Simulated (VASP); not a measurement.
**MoPd under changes of volume**

One of the cells (14.741 Å³/atom); the others are scaled copies at fixed shape and fractional positions:

```
Pd Mo
1.0
     2.74584    0.00000    0.00000
    -1.37292    2.37796    0.00000
     0.00000    0.00000    4.51508
Pd Mo
1 1
Direct
  0.33333 0.66667 0.00000
  0.66667 0.33333 0.50000
```

The cell comes from a database or a generator and needn't be the stable form of this composition.

| Item | Value |
| --- | --- |
| Program | VASP 6.6.1 |
| Functional | PBEsol |
| Potentials or basis | VASP PAW PBE potentials, release 64 (Pd, Mo_sv) |
| Cutoff | 520 eV |
| k mesh | 10 × 10 × 6 |
| Occupations | fermi-dirac, width 0.05 eV |
| Spin | no spin polarisation |

| volume (Å³/atom) | energy over the lowest point (meV/atom) | pressure (GPa) |
| --- | --- | --- |
| 14.151 | ? | ? |
| 14.446 | 5.09 | 5.5 |
| 14.741 | 0.00 | 0.1 |
| 15.035 | 4.30 | -4.7 |
| 15.330 | 16.97 | -8.9 |

Problem. What does the run at 14.151 Å³/atom give?

Solution. Energy over the lowest point 20.72 meV/atom; pressure 11.5 GPa.

Worked out: A Birch-Murnaghan fit of order 2 (a polynomial in V^(-2/3)) to the other rows has its minimum at 14.75 Å³/atom with B0 = V·E''(V) = 253 GPa at fixed shape and positions, which overstates the stiffness. It gives 20.46 meV/atom at 14.151 Å³/atom, against the run's 20.72, and -dE/dV = 11.4 GPa, against 11.5.

Energies are extrapolated to zero smearing.

Caveats: the PAW data sets were made with another functional, which shifts forces and pressure a little.

Cost: 5 timed runs behind this (PBEsol equation of state; inputs of 2 atoms) took 16 to 28 s of wall time each (median 24 s), on one MPI rank of Intel Xeon Platinum 8559C (Emerald Rapids). Launch command: `mpirun -np 1 vasp_std > vasp.out`. The hosts were shared with other jobs.
